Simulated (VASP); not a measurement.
# NaIn15O23 (a cell with a defect) in VASP: single point with PBE

Aim: the single point of NaIn15O23 (a cell with a defect) with PBE.

Everything below comes from runs of VASP 6.6.1. Logs are shortened: lines on timing, memory, paths and dates and some standing lists are left out, and cuts for length are marked.

## 1. The cell of the first run

The cell holds a defect, 39 atoms: a = 8.910 Å, b = 8.910 Å, c = 8.910 Å, α = 109.47°, β = 109.47°, γ = 109.47°.

## 2. Single point, PBE

Contents of INCAR:

```
PREC     = Accurate       # precision mode
ENCUT    = 520            # plane-wave cutoff, eV
EDIFF    = 1E-6           # SCF threshold, eV
ISMEAR   = -1             # smearing method
SIGMA    = 0.01           # smearing width, eV
LREAL    = Auto         
LASPH    = T              # aspherical terms in the spheres
NELM     = 120            # most SCF steps
ALGO     = Normal         # electronic algorithm
ISIF     = 2              # what is computed and relaxed
LWAVE    = F              # write WAVECAR
LCHARG   = T              # write CHGCAR
GGA      = PE             # functional
LELF     = T              # ELF
LVHAR    = T            
NELECT   = 339.0        
NBANDS   = 195            # bands
GGA_COMPAT= F
```

Contents of KPOINTS:

```
Automatic mesh
0
Gamma
  1 1 1
  0.25 0.25 0.25
```

Contents of POSCAR:

```
NaIn15O23
1.0
   -5.1442825144      5.1442825144      5.1442825144
    5.1442825144     -5.1442825144      5.1442825144
    5.1442825144      5.1442825144     -5.1442825144
In Na O
15 1 23
Direct
    0.2873359436      0.5316510642      0.7441484247
    0.7113650953      0.4667572837      0.2503394433
    0.0079746973      0.5047861132      0.0034345677
   -0.0061486490     -0.0015387048      0.4978714369
    0.7492176181      0.2815895951      0.5316801980
    0.2107344680      0.7055528782      0.4583178269
    0.8067731628      0.0568731683      0.7679565113
    0.2218956323      0.9692726164      0.2537883180
    0.5278165372      0.7405233132      0.2588421008
    0.7537182824      0.7804894048      0.0274190036
    0.5019826332      0.0027576231     -0.0030561471
    0.2568197537      0.2218145243      0.9701958841
    0.4699026962      0.2508468670      0.7164888192
    0.9705983325      0.2532483562      0.2219537008
    0.0349545719      0.7504724922      0.7837762149
    0.4953473541      0.4830800476      0.4938075384
    0.7901170316      0.5409288657      0.5330218127
    0.5077422628      0.2350263672      0.9620120301
    0.7759163770      0.7324417864      0.2612731613
    0.2244313793      0.4732345632      0.4669532483
    0.2750612002      0.0112277907      0.0460154243
    0.4619384263      0.4756771195      0.2238236078
    0.9689890553      0.7323097092      0.9985643268
    0.7368023902      0.2177609578      0.2684186803
    0.9472904857      0.4990774517      0.2212701250
    0.2265044258      0.9609692438      0.5057789179
    0.0557086947      0.2812013597      0.0205024545
    0.0427162048      0.4903220533      0.7667629372
    0.7192435554      0.9781694923      0.9331888964
    0.2845706550      0.7359414689      0.2529304669
    0.9929335589      0.9587895509      0.7318047821
    0.7385640693      0.2714988533      0.7787916268
    0.2652065209      0.7784491132      0.7308830803
    0.2204559267      0.2660292673      0.7298274237
    0.4915534339      0.7682269090      0.0275649555
    0.0054052080      0.0445563649      0.2691249838
    0.7405884144      0.0125390625      0.4945408744
    0.5435902075      0.5308072387      0.7842396014
    0.4701274881      0.2097850855      0.4606943736
```

Potentials or basis: VASP PAW PBE potentials, release 64 (In_d, Na_pv, O).

On the command line:

```console
cat potpaw_PBE.64/In_d/POTCAR potpaw_PBE.64/Na_pv/POTCAR potpaw_PBE.64/O/POTCAR > POTCAR
mpirun -np 1 vasp_std > vasp.out
```

OUTCAR:

```text
PREC = Accurate
   ENCUT = 520
   EDIFF = 1E-6
   ISMEAR = -1
   LREAL = Auto
   LASPH = T
   NELM = 120
   ISIF = 2
   GGA = PE
   NELECT = 339.0

 ion  position               nearest neighbor table
   1  0.287  0.532  0.744-  20 2.17  28 2.18  34 2.19  38 2.19  35 2.23  33 2.31  16 3.35   6 3.40
                            13 3.40  10 3.42  11 3.44  15 3.46   9 3.77  14 3.83   4 3.89  12 3.91
   2  0.711  0.467  0.250-  25 2.14  17 2.16  22 2.19  19 2.20  18 2.24  24 2.36  12 3.34  16 3.35
                             9 3.35  11 3.39   5 3.42  14 3.47   6 3.65   4 3.88  13 3.91  15 3.91
   3  0.008  0.505  0.003-  23 2.18  32 2.19  25 2.19  28 2.20  27 2.21  30 2.27   7 3.27   6 3.32
                             8 3.39  15 3.39  14 3.43   5 3.44   9 3.79  10 3.86  12 3.88  13 3.92
   4  0.994  0.998  0.498-  19 2.17  34 2.18  26 2.19  31 2.23  36 2.24  37 2.29   7 3.36   9 3.40
                            10 3.43   8 3.44  12 3.45  13 3.47   6 3.72   5 3.85  14 3.86   2 3.88
   5  0.749  0.282  0.532-  39 2.15  24 2.18  17 2.21  32 2.27  37 2.28  28 2.28  16 3.33   7 3.39
                            13 3.40   2 3.42  15 3.44   3 3.44   4 3.85   8 3.86  14 3.88  11 3.90
   6  0.211  0.706  0.458-  26 2.12  33 2.12  20 2.14  25 2.14  30 2.21  14 3.29   3 3.32   1 3.40
                             8 3.42   2 3.65  15 3.70   4 3.72   9 3.79  11 3.93  13 3.97
   7  0.807  0.057  0.768-  29 2.09  37 2.16  27 2.17  32 2.17  31 2.18   3 3.27  12 3.31  14 3.35
                             4 3.36   5 3.39   9 3.74  11 3.90  13 3.91  15 3.92  10 3.92
   8  0.222  0.969  0.254-  39 2.09  21 2.17  23 2.22  26 2.26  36 2.27  30 2.32   3 3.39  13 3.39
                             6 3.42  10 3.43   4 3.44  15 3.44   5 3.86   9 3.91  11 3.91  14 3.92
   9  0.528  0.741  0.259-  35 2.09  22 2.12  30 2.14  37 2.18  19 2.23  10 3.35   2 3.35   4 3.40
                             7 3.74   1 3.77  12 3.78   3 3.79   6 3.79  11 3.82   8 3.91   5 3.96
  10  0.754  0.780  0.027-  38 2.11  23 2.18  19 2.22  29 2.25  36 2.26  35 2.30   9 3.35   1 3.42
                             4 3.43   8 3.43  11 3.46  14 3.46  15 3.84   3 3.86  13 3.87   7 3.92
  11  0.502  0.003  0.997-  35 2.17  18 2.18  33 2.18  24 2.18  21 2.23  29 2.25  12 3.38   2 3.39
                            15 3.41  14 3.41   1 3.44  10 3.46   9 3.82  13 3.85   5 3.90   7 3.90
  12  0.257  0.222  0.970-  22 2.16  27 2.17  18 2.23  21 2.23  34 2.24  31 2.28   7 3.31   2 3.34
                            11 3.38  13 3.42   4 3.45  15 3.45   9 3.78   3 3.88   1 3.91   8 3.92
  13  0.470  0.251  0.716-  38 2.16  18 2.16  39 2.19  32 2.20  26 2.28  34 2.31  16 3.32   8 3.39
                             1 3.40   5 3.40  12 3.42   4 3.47  11 3.85  10 3.87   2 3.91   7 3.91
  14  0.971  0.253  0.222-  36 2.13  20 2.15  24 2.20  27 2.22  25 2.27  29 2.44   6 3.29   7 3.35
                            11 3.41   3 3.43  10 3.46   2 3.47   1 3.83   4 3.86   5 3.88   8 3.92
  15  0.035  0.750  0.784-  17 2.12  31 2.17  33 2.21  23 2.22  21 2.27  28 2.30   3 3.39  11 3.41
                             5 3.44   8 3.44  12 3.45   1 3.46   6 3.70  10 3.84   4 3.90   2 3.91
  16  0.495  0.483  0.494-  39 2.28  22 2.30  20 2.31  38 2.34  17 2.38  13 3.32   5 3.33   2 3.35
[... 22 lines left out ...]
  38  0.544  0.531  0.784-  10 2.11  13 2.16   1 2.19  16 2.34
  39  0.470  0.210  0.461-   8 2.09   5 2.15  13 2.19  16 2.28

  LATTYP: Found a body centered cubic cell.
 ALAT       =    10.2885650288

  Lattice vectors:

 A1 = (  -5.1442825144,   5.1442825144,   5.1442825144)
 A2 = (   5.1442825144,  -5.1442825144,   5.1442825144)
 A3 = (   5.1442825144,   5.1442825144,  -5.1442825144)

Analysis of symmetry for initial positions (statically):
=====================================================================
 Subroutine PRICEL returns:
 Original cell was already a primitive cell.

 Routine SETGRP: Setting up the symmetry group for a
 body centered cubic supercell.

 Subroutine GETGRP returns: Found  1 space group operations
 (whereof  1 operations were pure point group operations)
 out of a pool of 48 trial point group operations.

The static configuration has the point symmetry C_1 .

Analysis of symmetry for dynamics (positions and initial velocities):
=====================================================================
 Subroutine PRICEL returns:
 Original cell was already a primitive cell.

 Routine SETGRP: Setting up the symmetry group for a
 body centered cubic supercell.

 Subroutine GETGRP returns: Found  1 space group operations
 (whereof  1 operations were pure point group operations)
 out of a pool of 48 trial point group operations.

The dynamic configuration has the point symmetry C_1 .

 Subroutine INISYM returns: Found  1 space group operations
 (whereof  1 operations are pure point group operations),
 and found     1 'primitive' translations

----------------------------------------------------------------------------------------

[... 102 lines left out ...]

 Generating k-lattice:

  Cartesian coordinates                     Fractional coordinates (reciprocal lattice)
     0.000000000  0.097195284  0.097195284     1.000000000  0.000000000  0.000000000
     0.097195284  0.000000000  0.097195284     0.000000000  1.000000000  0.000000000
     0.097195284  0.097195284  0.000000000     0.000000000  0.000000000  1.000000000

  Length of vectors
     0.137454889  0.137454889  0.137454889

  Shift w.r.t. Gamma in fractional coordinates (k-lattice)
     0.250000000  0.250000000  0.250000000

 Subroutine IBZKPT returns following result:
 ===========================================

 Found      1 irreducible k-points:

 Following reciprocal coordinates:
            Coordinates               Weight
  0.250000  0.250000  0.250000      2.000000
   k-points           NKPTS =      1   k-points in BZ     NKDIM =      1   number of bands    NBANDS=    195
   number of dos      NEDOS =    301   number of ions     NIONS =     39
   total plane-waves  NPLWV = 343000
   dimension x,y,z NGX =    70 NGY =   70 NGZ =   70
   dimension x,y,z NGXF=   140 NGYF=  140 NGZF=  140
   ions per type =              15   1  23
   NGX,Y,Z   is equivalent  to a cutoff of  13.06, 13.06, 13.06 a.u.
   NGXF,Y,Z  is equivalent  to a cutoff of  26.12, 26.12, 26.12 a.u.
 SYSTEM =  unknown system
   PREC   = accura    normal or accurate (medium, high low for compatibility)
   ISTART =      0    job   : 0-new  1-cont  2-samecut
   ICHARG =      2    charge: 1-file 2-atom 10-const
   ISPIN  =      1    spin polarized calculation?
   LNONCOLLINEAR =      F non collinear calculations
   LSORBIT =      F    spin-orbit coupling
   LASPH  =      T    aspherical Exc in radial PAW
   ENCUT  =  520.0 eV  38.22 Ry    6.18 a.u.  16.57 16.57 16.57*2*pi/ulx,y,z
   NELM   =    120;   NELMIN=  2; NELMDL= -5     # of ELM steps
   EDIFF  = 0.1E-05   stopping-criterion for ELM
   LREAL  =      T    real-space projection
   EDIFFG = 0.1E-04   stopping-criterion for IOM
   NSW    =      0    number of steps for IOM
   IBRION =     -1    ionic relax: 0-MD 1-quasi-New 2-CG
   NFREE  =      0    steps in history (QN), initial steepest desc. (CG)
   ISIF   =      2    stress and relaxation
   ISYM   =      2    0-nonsym 1-usesym 2-fastsym
   POTIM  = 0.5000    time-step for ionic-motion
   TEBEG  =    0.0;   TEEND  =   0.0 temperature during run
   PSTRESS=    0.0 pullay stress
   NELECT =     339.0000    total number of electrons
   NUPDOWN=      -1.0000    fix difference up-down
   EMIN   =  10.00;   EMAX   =-10.00  energy-range for DOS
   EFERMI =   0.00;   METHOD = LEGACY
   ISMEAR =    -1;   SIGMA  =   0.01  broadening in eV -4-tet -1-fermi 0-gaus
   EFERMI_NEDOS =   21; number of points for ismear=-14 and -15
   IALGO  =     38    algorithm
   IMIX   =      4    mixing-type and parameters
     AMIX     =   0.40;   BMIX     =  1.00
     AMIX_MAG =   1.60;   BMIX_MAG =  1.00
  volume/ion in A,a.u.               =      13.96        94.23
  Fermi-wavevector in a.u.,A,eV,Ry     =   1.397859  2.641570 26.585903  1.954009
  Thomas-Fermi vector in A             =   2.521074
   LORBIT       =      0    0 simple, 1 ext, 2 COOP (PROOUT), +10 PAW based schemes
   GGA     = PE    functional components
   LHFCALC =     F    Hartree Fock is set to
   AEXX    =    0.0000 exact exchange contribution
   IVDW    =     0    specifies the selected vdW correction
   LEPSILON=     F    determine dielectric tensor
   LRPA    =     F    only Hartree local field effects (RPA)
 non-spin polarized calculation
  energy-cutoff  :      520.00
  volume of cell :      544.55
 maximum number of plane-waves:     14672
 NGX is ok and might be reduce to    70
   NGX = 33   NGY = 33   NGZ = 33

 number of electron     339.0000023 magnetization

 Free energy of the ion-electron system (eV)
  ---------------------------------------------------
  ext. energy  EPLUGINS =         0.00000000
  ---------------------------------------------------
  free energy    TOTEN  =      -218.53235831 eV

  energy without entropy =     -218.50735533  energy(sigma->0) =     -218.51985682

 E-fermi :   4.4637     XC(G=0): -10.4902

 val. band max:        4.4554417704   @ k =   0.2500   0.2500   0.2500
 cond. band min:       7.4489675014   @ k =   0.2500   0.2500   0.2500
 fundamental gap:      2.9935257310
 Fermi energy:         4.4636620988

 k-point     1 :       0.2500    0.2500    0.2500
  band No.  band energies     occupation
      1     -15.7495      2.00000
      2     -15.6852      2.00000
      3     -15.6766      2.00000
      4     -12.8450      2.00000
      5     -12.8050      2.00000
      6     -12.7662      2.00000
[... 173 lines left out ...]
    180      10.2257      0.00000
    181      10.2566      0.00000
 [bands above 181 left out]

------------------------ aborting loop because EDIFF is reached ----------------------------------------

  FORCE on cell =-STRESS in cart. coord.  units (eV):
  Direction    XX          YY          ZZ          XY          YZ          ZX
  --------------------------------------------------------------------------------------
  -------------------------------------------------------------------------------------
  Total       -4.8766798     -6.5702981     -5.3839012     -1.3023773      0.5803601     -0.2276258
  in kB      -14.3482984    -19.3313078    -15.8406589     -3.8318894      1.7075510     -0.6697268
  external PRESSURE =     -16.5067550 kB  Pullay stress =       0.0000000 kB

 VOLUME and BASIS-vectors are now :
 -----------------------------------------------------------------------------
  energy-cutoff  :      520.00
  volume of cell :      544.55
      direct lattice vectors                 reciprocal lattice vectors
    -5.144282514  5.144282514  5.144282514     0.000000000  0.097195284  0.097195284
     5.144282514 -5.144282514  5.144282514     0.097195284  0.000000000  0.097195284
     5.144282514  5.144282514 -5.144282514     0.097195284  0.097195284  0.000000000

 POSITION                                       TOTAL-FORCE (eV/Angst)
 -----------------------------------------------------------------------------------
      5.08494      2.57128      0.38499         0.010781      0.000487      0.007265
      0.02949      2.54615      4.77278        -0.000751     -0.006641     -0.000606
      2.57341     -2.53807      2.62012         0.009306      0.014993     -0.007257
      2.58491      2.53748      7.68783         0.002243      0.005494     -0.001230
      0.32950      5.14072      2.56765        -0.003494     -0.008425     -0.012388
      4.90320     -0.18777      2.35592        -0.002927      0.010259      0.013178
[... 31 lines left out ...]
      3.96859      4.10011      1.49265        -0.015255     -0.006282      0.013418
      1.03067      3.70922      1.12772        -0.004165     -0.005202      0.010077
 -----------------------------------------------------------------------------------
    total drift:                                0.023866     -0.005064     -0.030413

  FREE ENERGIE OF THE ION-ELECTRON SYSTEM (eV)
  ---------------------------------------------------
  free  energy   TOTEN  =      -218.5323583134 eV

  energy  without entropy=     -218.5073553346  energy(sigma->0) =     -218.51985682
```

Run time: 9 min. Hardware: 1 thread of Intel Xeon (Emerald Rapids), shared host; peak memory 0.71 GiB.

What came out:

* Free energy: -218.5324 eV
* Largest force: 0.028 eV/Å

Forces on the atoms (eV/Å):
```
In   0.011  0.000  0.007
In  -0.001 -0.007 -0.001
In   0.009  0.015 -0.007
In   0.002  0.005 -0.001
In  -0.003 -0.008 -0.012
In  -0.003  0.010  0.013
In  -0.008 -0.009  0.000
In  -0.001  0.000 -0.009
In   0.003  0.004 -0.013
In   0.008 -0.001  0.004
In   0.003  0.002 -0.007
In   0.015  0.005 -0.016
In  -0.014 -0.004 -0.005
In  -0.005 -0.010  0.013
In   0.004  0.005  0.004
Na   0.000 -0.012  0.003
O    0.010 -0.012 -0.003
O   -0.007  0.003  0.008
O   -0.011  0.008  0.005
O   -0.010  0.022  0.012
O    0.000 -0.003  0.000
O    0.018  0.007 -0.016
O    0.002  0.000  0.002
O    0.001  0.006 -0.002
O   -0.005 -0.020 -0.009
O    0.001  0.015  0.010
O    0.015  0.020  0.011
O   -0.010  0.001 -0.004
O   -0.004  0.000 -0.011
O    0.002 -0.004  0.005
O   -0.006 -0.006 -0.007
O    0.001 -0.008 -0.013
O    0.000  0.007  0.005
O    0.005 -0.004 -0.002
O    0.000 -0.012  0.008
O   -0.003  0.006  0.000
O    0.001 -0.010  0.005
O   -0.015 -0.006  0.013
O   -0.004 -0.005  0.010
```

Caveat: the k points lie up to 0.86 Å⁻¹ apart, too coarse for converged energies and pressures of a metal; the cell carries a net charge on a neutralising background, which shifts energy and pressure; the cell is charged against a uniform background, so pressure and absolute levels hang on convention; spin-orbit coupling is left out, which moves the levels of the heavy elements; an odd number of electrons without spin polarisation forces a metal; a magnetic or distorted state may lie lower.
